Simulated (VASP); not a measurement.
# ZrAu (P4/mmm) in VASP: a series of runs

ZrAu is run at these levels: PBEsol; tasks: single point.

Everything below comes from runs of VASP 6.6.1. Logs are shortened: lines on timing, memory, paths and dates and some standing lists are left out, and cuts for length are marked.

## 1. The cell of the first run

It takes space group P4/mmm (No. 123, tetragonal). Conventional cell: a = 3.062 Å, b = 3.062 Å, c = 4.042 Å, α = 90.00°, β = 90.00°, γ = 90.00°. Within 4.1 Å of Zr (site symmetry 4/mmm) lie 8 Au at 2.96 Å and 6 Zr at 3.06 to 4.04 Å. Within 4.1 Å of Au (site symmetry 4/mmm) lie 8 Zr at 2.96 Å and 6 Au at 3.06 to 4.04 Å.

## 2. Single point, PBEsol

INCAR reads:

```
PREC = Accurate ; ENCUT = 520
EDIFF = 1E-6 ; ISMEAR = 1
SIGMA = 0.1 ; LREAL = F
LASPH = T ; NELM = 60
ALGO = Normal ; ISIF = 2
LWAVE = F ; LCHARG = F
GGA = PS ; NBANDS = 18
```

KPOINTS reads:

```
regular mesh
0
Gamma
  9 9 7
```

POSCAR reads:

```
ZrAu
1.0
    3.0615534007      0.0000000000      0.0000000000
    0.0000000000      3.0615534007      0.0000000000
    0.0000000000      0.0000000000      4.0416873779
Zr Au
1 1
Direct
    0.0000000000      0.0000000000      0.0000000000
    0.5000000000      0.5000000000      0.5000000000
```

Potentials or basis: VASP PAW PBE potentials, release 64 (Zr_sv, Au).

Command:

```console
cat potpaw_PBE.64/Zr_sv/POTCAR potpaw_PBE.64/Au/POTCAR > POTCAR
mpirun -np 1 vasp_std > vasp.out
```

OUTCAR:

```text
PREC = Accurate
   ENCUT = 520
   EDIFF = 1E-6
   ISMEAR = 1
   LREAL = F
   LASPH = T
   NELM = 60
   ISIF = 2
   GGA = PS

 ion  position               nearest neighbor table
   1  0.000  0.000  0.000-   2 2.96   2 2.96   2 2.96   2 2.96   2 2.96   2 2.96   2 2.96   2 2.96

   2  0.500  0.500  0.500-   1 2.96   1 2.96   1 2.96   1 2.96   1 2.96   1 2.96   1 2.96   1 2.96

  LATTYP: Found a simple tetragonal cell.
 ALAT       =     3.0615534007
 C/A-ratio  =     1.3201427017

  Lattice vectors:

 A1 = (   3.0615534007,   0.0000000000,   0.0000000000)
 A2 = (   0.0000000000,   3.0615534007,   0.0000000000)
 A3 = (   0.0000000000,   0.0000000000,   4.0416873779)

Analysis of symmetry for initial positions (statically):
=====================================================================
 Subroutine PRICEL returns:
 Original cell was already a primitive cell.

 Routine SETGRP: Setting up the symmetry group for a
 simple tetragonal supercell.

 Subroutine GETGRP returns: Found 16 space group operations
 (whereof 16 operations were pure point group operations)
 out of a pool of 16 trial point group operations.

The static configuration has the point symmetry D_4h.

Analysis of symmetry for dynamics (positions and initial velocities):
=====================================================================
 Subroutine PRICEL returns:
 Original cell was already a primitive cell.

 Routine SETGRP: Setting up the symmetry group for a
 simple tetragonal supercell.

 Subroutine GETGRP returns: Found 16 space group operations
 (whereof 16 operations were pure point group operations)
 out of a pool of 16 trial point group operations.

The dynamic configuration has the point symmetry D_4h.

 Subroutine INISYM returns: Found 16 space group operations
 (whereof 16 operations are pure point group operations),
 and found     1 'primitive' translations

----------------------------------------------------------------------------------------

                                     Primitive cell

  volume of cell :      37.8832

  direct lattice vectors                    reciprocal lattice vectors
     3.061553401  0.000000000  0.000000000     0.326631572  0.000000000  0.000000000
     0.000000000  3.061553401  0.000000000     0.000000000  0.326631572  0.000000000
     0.000000000  0.000000000  4.041687378     0.000000000  0.000000000  0.247421413

  length of vectors
     3.061553401  3.061553401  4.041687378     0.326631572  0.326631572  0.247421413

  position of ions in fractional coordinates (direct lattice)
     0.000000000  0.000000000  0.000000000
     0.500000000  0.500000000  0.500000000

  ion indices of the primitive-cell ions
   primitive index   ion index
                 1           1
                 2           2

----------------------------------------------------------------------------------------

 KPOINTS: regular mesh

Automatic generation of k-mesh.
 Grid dimensions read from file:
 generate k-points for:    9    9    7

 Generating k-lattice:

  Cartesian coordinates                     Fractional coordinates (reciprocal lattice)
     0.036292397  0.000000000  0.000000000     0.111111111  0.000000000  0.000000000
     0.000000000  0.036292397  0.000000000     0.000000000  0.111111111  0.000000000
     0.000000000  0.000000000  0.035345916     0.000000000  0.000000000  0.142857143

  Length of vectors
     0.036292397  0.036292397  0.035345916

  Shift w.r.t. Gamma in fractional coordinates (k-lattice)
     0.000000000  0.000000000  0.000000000

 Subroutine IBZKPT returns following result:
 ===========================================

 Found     60 irreducible k-points:

 Following reciprocal coordinates:
            Coordinates               Weight
  0.000000  0.000000  0.000000      1.000000
  0.111111  0.000000  0.000000      4.000000
  0.222222  0.000000  0.000000      4.000000
  0.333333  0.000000  0.000000      4.000000
  0.444444  0.000000  0.000000      4.000000
  0.111111  0.111111  0.000000      4.000000
[... 16 lines left out ...]
  0.333333  0.111111  0.142857     16.000000
  0.444444  0.111111  0.142857     16.000000
 [... further k-points ...]
   k-points           NKPTS =     60   k-points in BZ     NKDIM =     60   number of bands    NBANDS=     18
   number of dos      NEDOS =    301   number of ions     NIONS =      2
   total plane-waves  NPLWV =  17280
   dimension x,y,z NGX =    24 NGY =   24 NGZ =   30
   dimension x,y,z NGXF=    48 NGYF=   48 NGZF=   60
   ions per type =               1   1
   NGX,Y,Z   is equivalent  to a cutoff of  13.03, 13.03, 12.34 a.u.
   NGXF,Y,Z  is equivalent  to a cutoff of  26.06, 26.06, 24.68 a.u.
 SYSTEM =  unknown system
   PREC   = accura    normal or accurate (medium, high low for compatibility)
   ISTART =      0    job   : 0-new  1-cont  2-samecut
   ICHARG =      2    charge: 1-file 2-atom 10-const
   ISPIN  =      1    spin polarized calculation?
   LNONCOLLINEAR =      F non collinear calculations
   LSORBIT =      F    spin-orbit coupling
   LASPH  =      T    aspherical Exc in radial PAW
   ENCUT  =  520.0 eV  38.22 Ry    6.18 a.u.   5.69  5.69  7.51*2*pi/ulx,y,z
   NELM   =     60;   NELMIN=  2; NELMDL= -5     # of ELM steps
   EDIFF  = 0.1E-05   stopping-criterion for ELM
   LREAL  =      F    real-space projection
   EDIFFG = 0.1E-04   stopping-criterion for IOM
   NSW    =      0    number of steps for IOM
   IBRION =     -1    ionic relax: 0-MD 1-quasi-New 2-CG
   NFREE  =      0    steps in history (QN), initial steepest desc. (CG)
   ISIF   =      2    stress and relaxation
   ISYM   =      2    0-nonsym 1-usesym 2-fastsym
   POTIM  = 0.5000    time-step for ionic-motion
   TEBEG  =    0.0;   TEEND  =   0.0 temperature during run
   PSTRESS=    0.0 pullay stress
   NELECT =      23.0000    total number of electrons
   NUPDOWN=      -1.0000    fix difference up-down
   EMIN   =  10.00;   EMAX   =-10.00  energy-range for DOS
   EFERMI =   0.00;   METHOD = LEGACY
   ISMEAR =     1;   SIGMA  =   0.10  broadening in eV -4-tet -1-fermi 0-gaus
   EFERMI_NEDOS =   21; number of points for ismear=-14 and -15
   IALGO  =     38    algorithm
   IMIX   =      4    mixing-type and parameters
     AMIX     =   0.40;   BMIX     =  1.00
     AMIX_MAG =   1.60;   BMIX_MAG =  1.00
  volume/ion in A,a.u.               =      18.94       127.82
  Fermi-wavevector in a.u.,A,eV,Ry     =   1.386230  2.619595 26.145415  1.921634
  Thomas-Fermi vector in A             =   2.510565
   LORBIT       =      0    0 simple, 1 ext, 2 COOP (PROOUT), +10 PAW based schemes
   GGA     = PS    functional components
   LHFCALC =     F    Hartree Fock is set to
   AEXX    =    0.0000 exact exchange contribution
   IVDW    =     0    specifies the selected vdW correction
   LEPSILON=     F    determine dielectric tensor
   LRPA    =     F    only Hartree local field effects (RPA)
 non-spin polarized calculation
 Methfessel and Paxton  Order N= 1 SIGMA  =   0.10
  energy-cutoff  :      520.00
  volume of cell :       37.88
 maximum number of plane-waves:      1034
 NGX is ok and might be reduce to    24
   NGX = 11   NGY = 11   NGZ = 15

 number of electron      22.9999999 magnetization

 Free energy of the ion-electron system (eV)
  ---------------------------------------------------
  ext. energy  EPLUGINS =         0.00000000
  ---------------------------------------------------
  free energy    TOTEN  =       -14.09287677 eV

  energy without entropy =      -14.09232451  energy(sigma->0) =      -14.09269268

 E-fermi :   9.9705     XC(G=0): -12.2545

 val. band max:        9.9670014574   @ k =   0.2222   0.1111   0.4286
 cond. band min:       9.9947136545   @ k =   0.2222   0.2222   0.1429
 fundamental gap:      0.0277121971
 Fermi energy:         9.9704807885

 k-point     1 :       0.0000    0.0000    0.0000
  band No.  band energies     occupation
      1     -38.8444      2.00000
      2     -16.9735      2.00000
      3     -16.4864      2.00000
      4     -16.4864      2.00000
      5       1.6306      2.00000
      6       3.7602      2.00000
[... 10 lines left out ...]
     17      19.0575      0.00000
     18      19.0575      0.00000

 k-point     2 :       0.1111    0.0000    0.0000
  band No.  band energies     occupation
      1     -38.8348      2.00000
      2     -16.9643      2.00000
      3     -16.5859      2.00000
      4     -16.4783      2.00000
      5       1.9033      2.00000
      6       3.8523      2.00000
[... 10 lines left out ...]
     17      17.6357      0.00000
     18      19.8300      0.00000

 k-point     3 :       0.2222    0.0000    0.0000
  band No.  band energies     occupation
      1     -38.8105      2.00000
      2     -16.9411      2.00000
      3     -16.8312      2.00000
      4     -16.4578      2.00000
      5       2.6443      2.00000
      6       4.0953      2.00000
[... 10 lines left out ...]
     17      17.1427      0.00000
     18      21.1143      0.00000

 k-point     4 :       0.3333    0.0000    0.0000
  band No.  band energies     occupation
      1     -38.7826      2.00000
      2     -17.0991      2.00000
      3     -16.9144      2.00000
      4     -16.4344      2.00000
      5       3.5248      2.00000
      6       4.4971      2.00000
[... 375 lines left out ...]
      4     -16.5533      2.00000
      5       3.0477      2.00000
      6       4.3234      2.00000
[... 10 lines left out ...]
     17      16.9144      0.00000
     18      20.3378      0.00000

 k-point    23 :       0.3333    0.1111    0.1429
  band No.  band energies     occupation
      1     -38.7730      2.00000
      2     -17.0828      2.00000
      3     -16.9132      2.00000
      4     -16.5272      2.00000
      5       3.7342      2.00000
      6       4.5467      2.00000
[... 10 lines left out ...]
     17      17.5743      0.00000
     18      21.7288      0.00000

 k-point    24 :       0.4444    0.1111    0.1429
  band No.  band energies     occupation
      1     -38.7549      2.00000
      2     -17.2496      2.00000
      3     -16.8935      2.00000
      4     -16.5100      2.00000
      5       4.1101      2.00000
      6       4.4765      2.00000
[... 10 lines left out ...]
     17      18.2710      0.00000
     18      20.9278      0.00000

 [... further k-points ...]
[... 5 lines left out ...]
  --------------------------------------------------------------------------------------
  -------------------------------------------------------------------------------------
  Total       -0.0270905     -0.0270905     -0.0473255      0.0000000      0.0000000      0.0000000
  in kB       -1.1457276     -1.1457276     -2.0015191      0.0000000      0.0000000      0.0000000
  external PRESSURE =      -1.4309914 kB  Pullay stress =       0.0000000 kB

 VOLUME and BASIS-vectors are now :
 -----------------------------------------------------------------------------
  energy-cutoff  :      520.00
  volume of cell :       37.88
      direct lattice vectors                 reciprocal lattice vectors
     3.061553401  0.000000000  0.000000000     0.326631572  0.000000000  0.000000000
     0.000000000  3.061553401  0.000000000     0.000000000  0.326631572  0.000000000
     0.000000000  0.000000000  4.041687378     0.000000000  0.000000000  0.247421413

 POSITION                                       TOTAL-FORCE (eV/Angst)
 -----------------------------------------------------------------------------------
      0.00000      0.00000      0.00000         0.000000      0.000000      0.000000
      1.53078      1.53078      2.02084         0.000000      0.000000      0.000000
 -----------------------------------------------------------------------------------
    total drift:                                0.000000      0.000000     -0.000000

  FREE ENERGIE OF THE ION-ELECTRON SYSTEM (eV)
  ---------------------------------------------------
  free  energy   TOTEN  =       -14.0928767675 eV

  energy  without entropy=      -14.0923245128  energy(sigma->0) =      -14.09269268
```

It took 14 s on 1 thread of Intel Xeon 6975P-C (Granite Rapids), shared host; peak memory 0.16 GiB.

What came out:

- Free energy: -14.0929 eV
- Pressure: -0.1 GPa
- Band gap on the k mesh: zero (an odd number of electrons rules out a gap without spin polarisation)

Levels at points of the mesh, in eV from the Fermi level:
```tsv
k point	band 8	band 9	band 10	band 11	band 12	band 13	band 14	band 15	band 16	band 17
(0.00, 0.00, 0.00)	-4.46	-4.46	-3.64	-0.64	0.42	2.75	4.02	4.02	4.74	9.09
```

Caveat: the PAW data sets were made with another functional, which shifts forces and pressure a little; spin-orbit coupling is left out, which moves the levels of the heavy elements.

(Continued in part 2 of 2.)

The gap in the log of VASP goes by the Fermi energy; the results here count the filled bands.